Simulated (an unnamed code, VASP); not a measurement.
Two plane-wave programs on CsMg3

The input INCAR:

```
SYSTEM = CsMg3
PREC = Accurate
ENCUT = 600
EDIFF = 1E-7
ISMEAR = -1
SIGMA = 0.05
LREAL = .False.
LASPH = .True.
NELM = 60
ALGO = Normal
ISIF = 3
LWAVE = .False.
LCHARG = .False.
GGA = CA
IBRION = 2
NSW = 60
EDIFFG = -0.02
```

KPOINTS

```
Automatic mesh
0
Gamma
  5 5 3
  0 0 0
```

Contents of POSCAR:

```
CsMg3
1.0
    3.7526040000      0.0000000000      0.0000000000
    0.0000000000      4.9007570000      0.0000000000
    0.0000000000      0.0000000000      8.4345170000
Cs Mg
1 3
Direct
    0.5000000000      0.0000000000      0.1375930000
    0.5000000000      0.5000000000      0.7490380000
    0.0000000000      0.5000000000      0.4491800000
    0.0000000000      0.0000000000      0.6641890000
```

File input.yaml:

```yaml
crystal:
  lattice:
    - [3.752604, 0.0, 0.0]
    - [0.0, 4.900757, 0.0]
    - [0.0, 0.0, 8.434517]
  atoms:
    - { symbol: Cs, position: [0.5, 0.0, 0.137593] }
    - { symbol: Mg, position: [0.5, 0.5, 0.749038] }
    - { symbol: Mg, position: [0.0, 0.5, 0.44918] }
    - { symbol: Mg, position: [0.0, 0.0, 0.664189] }
hamiltonian:
  xc: lda
  pseudopotentials: { kind: paw }
kpoints:
  mp_grid: { grid: [5, 5, 3] }
scf:
  occupations: { method: fermi_dirac, width: 0.05 }
output:
  forces: true
  stress: true
  eigenvalues: true
  write_density: true
  write_potential: true
  elf: true
  volumetric_format: npy
relax:
  f_tol: 0.01
  max_steps: 40
  cell: { stress_tol: 0.05 }
```

The cell comes from a database or a generator and needn't be the stable form of this composition.

Alike in both runs: task relaxation of cell and atoms; functional LDA; k mesh 5 × 5 × 3; occupations fermi-dirac, width 0.05 eV; no spin polarisation.

|  | VASP | unnamed code |
| --- | --- | --- |
| version | VASP 6.6.1 | unnamed code |
| potentials or method | VASP PAW LDA potentials, release 64 (Cs_sv, Mg) | unnamed-code PAW |
| plane-wave cutoff (eV) | 600 | 420 |
| valence electrons in the cell | 15 | 39 |

VASP gave:

* gap on the k mesh at the Fermi level, each at its own relaxed structure (eV): none
* relaxed volume (Å³/atom): 33.62
* relaxed cell length with the largest relative difference (Å): 7.657
* energy change over the relaxation (meV/atom): -37

**Question.** What did the unnamed code give for the same quantities?

**Answer.** gap on the k mesh at the Fermi level, each at its own relaxed structure (eV): none; relaxed volume (Å³/atom): 33.90; relaxed cell length with the largest relative difference (Å): 7.716; energy change over the relaxation (meV/atom): -32.

A gap of «none» marks a metal or a gap that the smearing closes. The two sets of potentials don't hold the same shells in valence.

Caveats: the plane-wave basis is chosen anew once the cell has moved, so the energies of steps on either side of that aren't comparable (unnamed code); the PAW data sets come from PBE, with cores solved anew for the run's functional, which leaves a small shift of forces and pressure (unnamed code). Spin-orbit coupling is left out, which matters for the levels of Cs.

Time and hardware:

- unnamed code: 41 s of wall time on 2 threads of an Arm Neoverse V1, started by `dft run input.yaml --threads 2 --pin off --max-ram 5632MiB --backend cpu --events-out ev --progress --plain --runs-dir out`.

Each time is that of a single run on a host shared with other jobs, which can slow it. The unnamed code's time covers its whole relaxation, of 10 steps. The unnamed code was a development build. These times show the scale of the cost.
